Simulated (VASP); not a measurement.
# NbRh (P4/mmm) in VASP: notebook

NbRh is run at these levels: PBEsol; tasks: single point.

Program: VASP 6.6.1. These are calculated values, not measurements. Logs are shortened: lines on timing, memory, paths and dates and some standing lists are left out, and cuts for length are marked.

### 1 The cell of the first run

Symmetry: P4/mmm, No. 123, tetragonal system. Conventional cell: a = 2.842 Å, b = 2.842 Å, c = 3.809 Å, α = 90.00°, β = 90.00°, γ = 90.00°. Within 3.6 Å of Nb (site symmetry 4/mmm) lie 8 Rh at 2.77 Å and 4 Nb at 2.84 Å. Rh (site symmetry 4/mmm) has 8 Nb at 2.77 Å and 4 Rh at 2.84 Å within 3.6 Å.

### 2 Single point, PBEsol

INCAR reads:

```
SYSTEM = NbRh
ALGO = Fast ; EDIFF = 1E-6
ENCUT = 520 ; GGA = PS
ISIF = 2 ; ISMEAR = 0
LASPH = .True. ; LCHARG = .False.
LREAL = .False. ; LWAVE = .False.
NBANDS = 21 ; NELM = 80
PREC = Accurate ; SIGMA = 0.15
```

KPOINTS reads:

```
k-points
0
Gamma
  16 16 12
  0 0 0
```

POSCAR reads:

```
NbRh
1.0
    2.8420000000      0.0000000000      0.0000000000
    0.0000000000      2.8420000000      0.0000000000
    0.0000000000      0.0000000000      3.8090000000
Nb Rh
1 1
Direct
    0.0000000000      0.0000000000      0.0000000000
    0.5000000000      0.5000000000      0.5000000000
```

Potentials or basis: VASP PAW PBE potentials, release 64 (Nb_sv, Rh_pv).

Launch:

```bash
cat potpaw_PBE.64/Nb_sv/POTCAR potpaw_PBE.64/Rh_pv/POTCAR > POTCAR
mpirun -np 1 vasp_std > vasp.out
```

OUTCAR:

```text
SYSTEM = NbRh
   EDIFF = 1E-6
   ENCUT = 520
   GGA = PS
   ISIF = 2
   ISMEAR = 0
   LASPH = .True.
   LREAL = .False.
   NELM = 80
   PREC = Accurate

 ion  position               nearest neighbor table
   1  0.000  0.000  0.000-   2 2.77   2 2.77   2 2.77   2 2.77   2 2.77   2 2.77   2 2.77   2 2.77

   2  0.500  0.500  0.500-   1 2.77   1 2.77   1 2.77   1 2.77   1 2.77   1 2.77   1 2.77   1 2.77

  LATTYP: Found a simple tetragonal cell.
 ALAT       =     2.8420000000
 C/A-ratio  =     1.3402533427

  Lattice vectors:

 A1 = (   2.8420000000,   0.0000000000,   0.0000000000)
 A2 = (   0.0000000000,   2.8420000000,   0.0000000000)
 A3 = (   0.0000000000,   0.0000000000,   3.8090000000)

Analysis of symmetry for initial positions (statically):
=====================================================================
 Subroutine PRICEL returns:
 Original cell was already a primitive cell.

 Routine SETGRP: Setting up the symmetry group for a
 simple tetragonal supercell.

 Subroutine GETGRP returns: Found 16 space group operations
 (whereof 16 operations were pure point group operations)
 out of a pool of 16 trial point group operations.

The static configuration has the point symmetry D_4h.

Analysis of symmetry for dynamics (positions and initial velocities):
=====================================================================
 Subroutine PRICEL returns:
 Original cell was already a primitive cell.

 Routine SETGRP: Setting up the symmetry group for a
 simple tetragonal supercell.

 Subroutine GETGRP returns: Found 16 space group operations
 (whereof 16 operations were pure point group operations)
 out of a pool of 16 trial point group operations.

The dynamic configuration has the point symmetry D_4h.

 Subroutine INISYM returns: Found 16 space group operations
 (whereof 16 operations are pure point group operations),
 and found     1 'primitive' translations

----------------------------------------------------------------------------------------

                                     Primitive cell

  volume of cell :      30.7652

  direct lattice vectors                    reciprocal lattice vectors
     2.842000000  0.000000000  0.000000000     0.351864884  0.000000000  0.000000000
     0.000000000  2.842000000  0.000000000     0.000000000  0.351864884  0.000000000
     0.000000000  0.000000000  3.809000000     0.000000000  0.000000000  0.262536099

  length of vectors
     2.842000000  2.842000000  3.809000000     0.351864884  0.351864884  0.262536099

  position of ions in fractional coordinates (direct lattice)
     0.000000000  0.000000000  0.000000000
     0.500000000  0.500000000  0.500000000

  ion indices of the primitive-cell ions
   primitive index   ion index
                 1           1
                 2           2

----------------------------------------------------------------------------------------

 KPOINTS: k-points

Automatic generation of k-mesh.
 Grid dimensions read from file:
 generate k-points for:   16   16   12

 Generating k-lattice:

  Cartesian coordinates                     Fractional coordinates (reciprocal lattice)
     0.021991555  0.000000000  0.000000000     0.062500000  0.000000000  0.000000000
     0.000000000  0.021991555  0.000000000     0.000000000  0.062500000  0.000000000
     0.000000000  0.000000000  0.021878008     0.000000000  0.000000000  0.083333333

  Length of vectors
     0.021991555  0.021991555  0.021878008

  Shift w.r.t. Gamma in fractional coordinates (k-lattice)
     0.000000000  0.000000000  0.000000000

 Subroutine IBZKPT returns following result:
 ===========================================

 Found    315 irreducible k-points:

 Following reciprocal coordinates:
            Coordinates               Weight
  0.000000  0.000000  0.000000      1.000000
  0.062500  0.000000  0.000000      4.000000
  0.125000  0.000000  0.000000      4.000000
  0.187500  0.000000  0.000000      4.000000
  0.250000  0.000000  0.000000      4.000000
  0.312500  0.000000  0.000000      4.000000
[... 16 lines left out ...]
  0.437500  0.125000  0.000000      8.000000
  0.500000  0.125000  0.000000      4.000000
 [... further k-points ...]
   k-points           NKPTS =    315   k-points in BZ     NKDIM =    315   number of bands    NBANDS=     21
   number of dos      NEDOS =    301   number of ions     NIONS =      2
   total plane-waves  NPLWV =  16128
   dimension x,y,z NGX =    24 NGY =   24 NGZ =   28
   dimension x,y,z NGXF=    48 NGYF=   48 NGZF=   56
   ions per type =               1   1
   NGX,Y,Z   is equivalent  to a cutoff of  14.04, 14.04, 12.22 a.u.
   NGXF,Y,Z  is equivalent  to a cutoff of  28.08, 28.08, 24.44 a.u.
 SYSTEM =  NbRh
   PREC   = accura    normal or accurate (medium, high low for compatibility)
   ISTART =      0    job   : 0-new  1-cont  2-samecut
   ICHARG =      2    charge: 1-file 2-atom 10-const
   ISPIN  =      1    spin polarized calculation?
   LNONCOLLINEAR =      F non collinear calculations
   LSORBIT =      F    spin-orbit coupling
   LASPH  =      T    aspherical Exc in radial PAW
   ENCUT  =  520.0 eV  38.22 Ry    6.18 a.u.   5.28  5.28  7.08*2*pi/ulx,y,z
   NELM   =     80;   NELMIN=  2; NELMDL= -5     # of ELM steps
   EDIFF  = 0.1E-05   stopping-criterion for ELM
   LREAL  =      F    real-space projection
   EDIFFG = 0.1E-04   stopping-criterion for IOM
   NSW    =      0    number of steps for IOM
   IBRION =     -1    ionic relax: 0-MD 1-quasi-New 2-CG
   NFREE  =      0    steps in history (QN), initial steepest desc. (CG)
   ISIF   =      2    stress and relaxation
   ISYM   =      2    0-nonsym 1-usesym 2-fastsym
   POTIM  = 0.5000    time-step for ionic-motion
   TEBEG  =    0.0;   TEEND  =   0.0 temperature during run
   PSTRESS=    0.0 pullay stress
   NELECT =      28.0000    total number of electrons
   NUPDOWN=      -1.0000    fix difference up-down
   EMIN   =  10.00;   EMAX   =-10.00  energy-range for DOS
   EFERMI =   0.00;   METHOD = LEGACY
   ISMEAR =     0;   SIGMA  =   0.15  broadening in eV -4-tet -1-fermi 0-gaus
   EFERMI_NEDOS =   21; number of points for ismear=-14 and -15
   IALGO  =     68    algorithm
   IMIX   =      4    mixing-type and parameters
     AMIX     =   0.40;   BMIX     =  1.00
     AMIX_MAG =   1.60;   BMIX_MAG =  1.00
  volume/ion in A,a.u.               =      15.38       103.81
  Fermi-wavevector in a.u.,A,eV,Ry     =   1.586504  2.998058 34.245789  2.516995
  Thomas-Fermi vector in A             =   2.685805
   LORBIT       =      0    0 simple, 1 ext, 2 COOP (PROOUT), +10 PAW based schemes
   GGA     = PS    functional components
   LHFCALC =     F    Hartree Fock is set to
   AEXX    =    0.0000 exact exchange contribution
   IVDW    =     0    specifies the selected vdW correction
   LEPSILON=     F    determine dielectric tensor
   LRPA    =     F    only Hartree local field effects (RPA)
 non-spin polarized calculation
 RMM-DIIS sequential band-by-band and
 Gauss-broadening in eV      SIGMA  =   0.15
  energy-cutoff  :      520.00
  volume of cell :       30.77
 maximum number of plane-waves:       842
 NGX is ok and might be reduce to    24
   NGX = 11   NGY = 11   NGZ = 15

 number of electron      27.9999998 magnetization

 Free energy of the ion-electron system (eV)
  ---------------------------------------------------
  ext. energy  EPLUGINS =         0.00000000
  ---------------------------------------------------
  free energy    TOTEN  =       -19.95332674 eV

  energy without entropy =      -19.93356469  energy(sigma->0) =      -19.94344571

 E-fermi :  11.9902     XC(G=0): -13.5065

 val. band max:       11.9826925688   @ k =   0.3750   0.1250   0.2500
 cond. band min:      11.9978899525   @ k =   0.4375   0.4375   0.0833
 fundamental gap:      0.0151973838
 Fermi energy:        11.9902107681

 k-point     1 :       0.0000    0.0000    0.0000
  band No.  band energies     occupation
      1     -42.8037      2.00000
      2     -34.4532      2.00000
      3     -34.2392      2.00000
      4     -34.2392      2.00000
      5     -18.8939      2.00000
      6     -18.3578      2.00000
[... 13 lines left out ...]
     20      23.9526      0.00000
     21      23.9527      0.00000

 k-point     2 :       0.0625    0.0000    0.0000
  band No.  band energies     occupation
      1     -42.7995      2.00000
      2     -34.4521      2.00000
      3     -34.2477      2.00000
      4     -34.2384      2.00000
      5     -18.8910      2.00000
      6     -18.3989      2.00000
[... 13 lines left out ...]
     20      23.5566      0.00000
     21      24.2367      0.00000

 k-point     3 :       0.1250    0.0000    0.0000
  band No.  band energies     occupation
      1     -42.7876      2.00000
      2     -34.4490      2.00000
      3     -34.2717      2.00000
      4     -34.2362      2.00000
      5     -18.8827      2.00000
      6     -18.5148      2.00000
[... 13 lines left out ...]
     20      22.6045      0.00000
     21      25.0129      0.00000

 k-point     4 :       0.1875    0.0000    0.0000
  band No.  band energies     occupation
      1     -42.7696      2.00000
      2     -34.4442      2.00000
      3     -34.3075      2.00000
      4     -34.2329      2.00000
      5     -18.8702      2.00000
      6     -18.6849      2.00000
[... 13 lines left out ...]
     20      21.4622      0.00000
     21      26.1208      0.00000

 k-point     5 :       0.2500    0.0000    0.0000
  band No.  band energies     occupation
      1     -42.7484      2.00000
      2     -34.4386      2.00000
      3     -34.3496      2.00000
      4     -34.2290      2.00000
      5     -18.8808      2.00000
      6     -18.8554      2.00000
[... 13 lines left out ...]
     20      21.6613      0.00000
     21      25.7153      0.00000

 k-point     6 :       0.3125    0.0000    0.0000
  band No.  band energies     occupation
      1     -42.7270      2.00000
      2     -34.4330      2.00000
      3     -34.3913      2.00000
      4     -34.2250      2.00000
      5     -19.0720      2.00000
      6     -18.8405      2.00000
[... 13 lines left out ...]
     20      23.0807      0.00000
     21      25.1930      0.00000

 k-point     7 :       0.3750    0.0000    0.0000
  band No.  band energies     occupation
      1     -42.7088      2.00000
      2     -34.4282      2.00000
      3     -34.4265      2.00000
      4     -34.2217      2.00000
      5     -19.2306      2.00000
      6     -18.8279      2.00000
[... 13 lines left out ...]
     20      24.4922      0.00000
     21      24.7273      0.00000
[... 291 lines left out ...]
      1     -42.7320      2.00000
      2     -34.4347      2.00000
      3     -34.3470      2.00000
      4     -34.2619      2.00000
      5     -18.8629      2.00000
      6     -18.8407      2.00000
[... 13 lines left out ...]
     20      22.0447      0.00000
     21      25.0726      0.00000

 k-point    21 :       0.3125    0.1250    0.0000
  band No.  band energies     occupation
      1     -42.7106      2.00000
      2     -34.4293      2.00000
      3     -34.3889      2.00000
      4     -34.2581      2.00000
      5     -19.0517      2.00000
      6     -18.8245      2.00000
[... 13 lines left out ...]
     20      23.2887      0.00000
     21      25.0820      0.00000

 k-point    22 :       0.3750    0.1250    0.0000
  band No.  band energies     occupation
      1     -42.6923      2.00000
      2     -34.4247      2.00000
      3     -34.4243      2.00000
      4     -34.2549      2.00000
      5     -19.2084      2.00000
      6     -18.8107      2.00000
[... 13 lines left out ...]
     20      24.5817      0.00000
     21      24.7766      0.00000

 k-point    23 :       0.4375    0.1250    0.0000
  band No.  band energies     occupation
      1     -42.6800      2.00000
      2     -34.4478      2.00000
      3     -34.4216      2.00000
      4     -34.2528      2.00000
      5     -19.3115      2.00000
      6     -18.8015      2.00000
[... 13 lines left out ...]
     20      24.4969      0.00000
     21      25.8934      0.00000

 k-point    24 :       0.5000    0.1250    0.0000
  band No.  band energies     occupation
      1     -42.6757      2.00000
      2     -34.4560      2.00000
      3     -34.4205      2.00000
      4     -34.2520      2.00000
      5     -19.3474      2.00000
      6     -18.7983      2.00000
[... 13 lines left out ...]
     20      24.3832      0.00000
     21      27.0692      0.00000

 [... further k-points ...]
[... 5 lines left out ...]
  --------------------------------------------------------------------------------------
  -------------------------------------------------------------------------------------
  Total       -0.2961038     -0.2961038      0.0302704      0.0000000      0.0000000     -0.0000000
  in kB      -15.4203939    -15.4203939      1.5764115      0.0000000      0.0000000     -0.0000000
  external PRESSURE =      -9.7547921 kB  Pullay stress =       0.0000000 kB

 VOLUME and BASIS-vectors are now :
 -----------------------------------------------------------------------------
  energy-cutoff  :      520.00
  volume of cell :       30.77
      direct lattice vectors                 reciprocal lattice vectors
     2.842000000  0.000000000  0.000000000     0.351864884  0.000000000  0.000000000
     0.000000000  2.842000000  0.000000000     0.000000000  0.351864884  0.000000000
     0.000000000  0.000000000  3.809000000     0.000000000  0.000000000  0.262536099

 POSITION                                       TOTAL-FORCE (eV/Angst)
 -----------------------------------------------------------------------------------
      0.00000      0.00000      0.00000         0.000000      0.000000      0.000000
      1.42100      1.42100      1.90450         0.000000      0.000000      0.000000
 -----------------------------------------------------------------------------------
    total drift:                                0.000000      0.000000     -0.000000

  FREE ENERGIE OF THE ION-ELECTRON SYSTEM (eV)
  ---------------------------------------------------
  free  energy   TOTEN  =       -19.9533267350 eV

  energy  without entropy=      -19.9335646875  energy(sigma->0) =      -19.94344571
```

Wall time 8.5 min (1 thread of AMD EPYC 7R13, shared host); peak memory 0.28 GiB.

Results:

```
Free energy            : -19.9533 eV
Pressure               : -1.0 GPa
Band gap on the k mesh : zero (bands 14 and 15 overlap by 4.73 eV)
```

Caveat: the PAW data sets were made with another functional, which shifts forces and pressure a little.

### 3 Single point, PBEsol

INCAR reads:

```
SYSTEM = NbRh
ALGO     = Fast           ! electronic algorithm
EDIFF    = 1E-6           ! SCF threshold, eV
ENCUT    = 520            ! plane-wave cutoff, eV
GGA      = PS             ! functional
ISIF     = 2              ! what is computed and relaxed
ISMEAR   = 0              ! smearing method
LASPH    = .TRUE.         ! aspherical terms in the spheres
LCHARG   = .FALSE.        ! write CHGCAR
LREAL    = .FALSE.        ! projectors in reciprocal space
LWAVE    = .FALSE.        ! write WAVECAR
NBANDS   = 21             ! bands
NELM     = 80             ! most SCF steps
PREC     = Accurate       ! precision mode
SIGMA    = 0.15           ! smearing width, eV
```

KPOINTS reads:

```
k-points
0
G
  18 18 14
  0 0 0
```

POSCAR is that of step 2.

Potentials or basis: VASP PAW PBE potentials, release 64 (Nb_sv, Rh_pv).

Launch:

```bash
cat potpaw_PBE.64/Nb_sv/POTCAR potpaw_PBE.64/Rh_pv/POTCAR > POTCAR
mpirun -np 1 vasp_std > vasp.out
```

Wall time 12 min (1 thread of AMD EPYC 7R13, shared host); peak memory 0.34 GiB.

It converged, with:

```yaml
Free_energy: -19.9550 eV
Pressure: -1.0 GPa
Band_gap_on_the_k_mesh: zero (bands 14 and 15 overlap by 4.74 eV)
```

Stress tensor (GPa, compression positive):
```
-1.77  0.00  0.00
 0.00 -1.77  0.00
 0.00  0.00  0.57
```

Levels at points of the mesh, in eV from the Fermi level:
| k point | band 12 | band 13 | band 14 | band 15 | band 16 | band 17 |
| --- | --- | --- | --- | --- | --- | --- |
| (0.00, 0.00, 0.00) | -2.30 | -0.96 | -0.71 | 1.18 | 4.16 | 4.16 |
| (0.50, 0.00, 0.00) | -1.84 | -1.63 | -1.49 | -1.33 | 1.21 | 2.55 |
| (0.50, 0.50, 0.00) | 0.52 | 1.37 | 3.32 | 3.32 | 3.70 | 3.70 |
| (0.00, 0.00, 0.50) | -1.56 | -1.56 | -1.52 | -0.54 | 1.26 | 1.90 |
| (0.50, 0.00, 0.50) | -2.42 | -0.44 | 0.99 | 1.02 | 1.57 | 3.19 |
| (0.50, 0.50, 0.50) | -1.97 | -1.97 | -1.34 | 0.52 | 2.71 | 6.04 |

Caveat: the PAW data sets were made with another functional, which shifts forces and pressure a little.
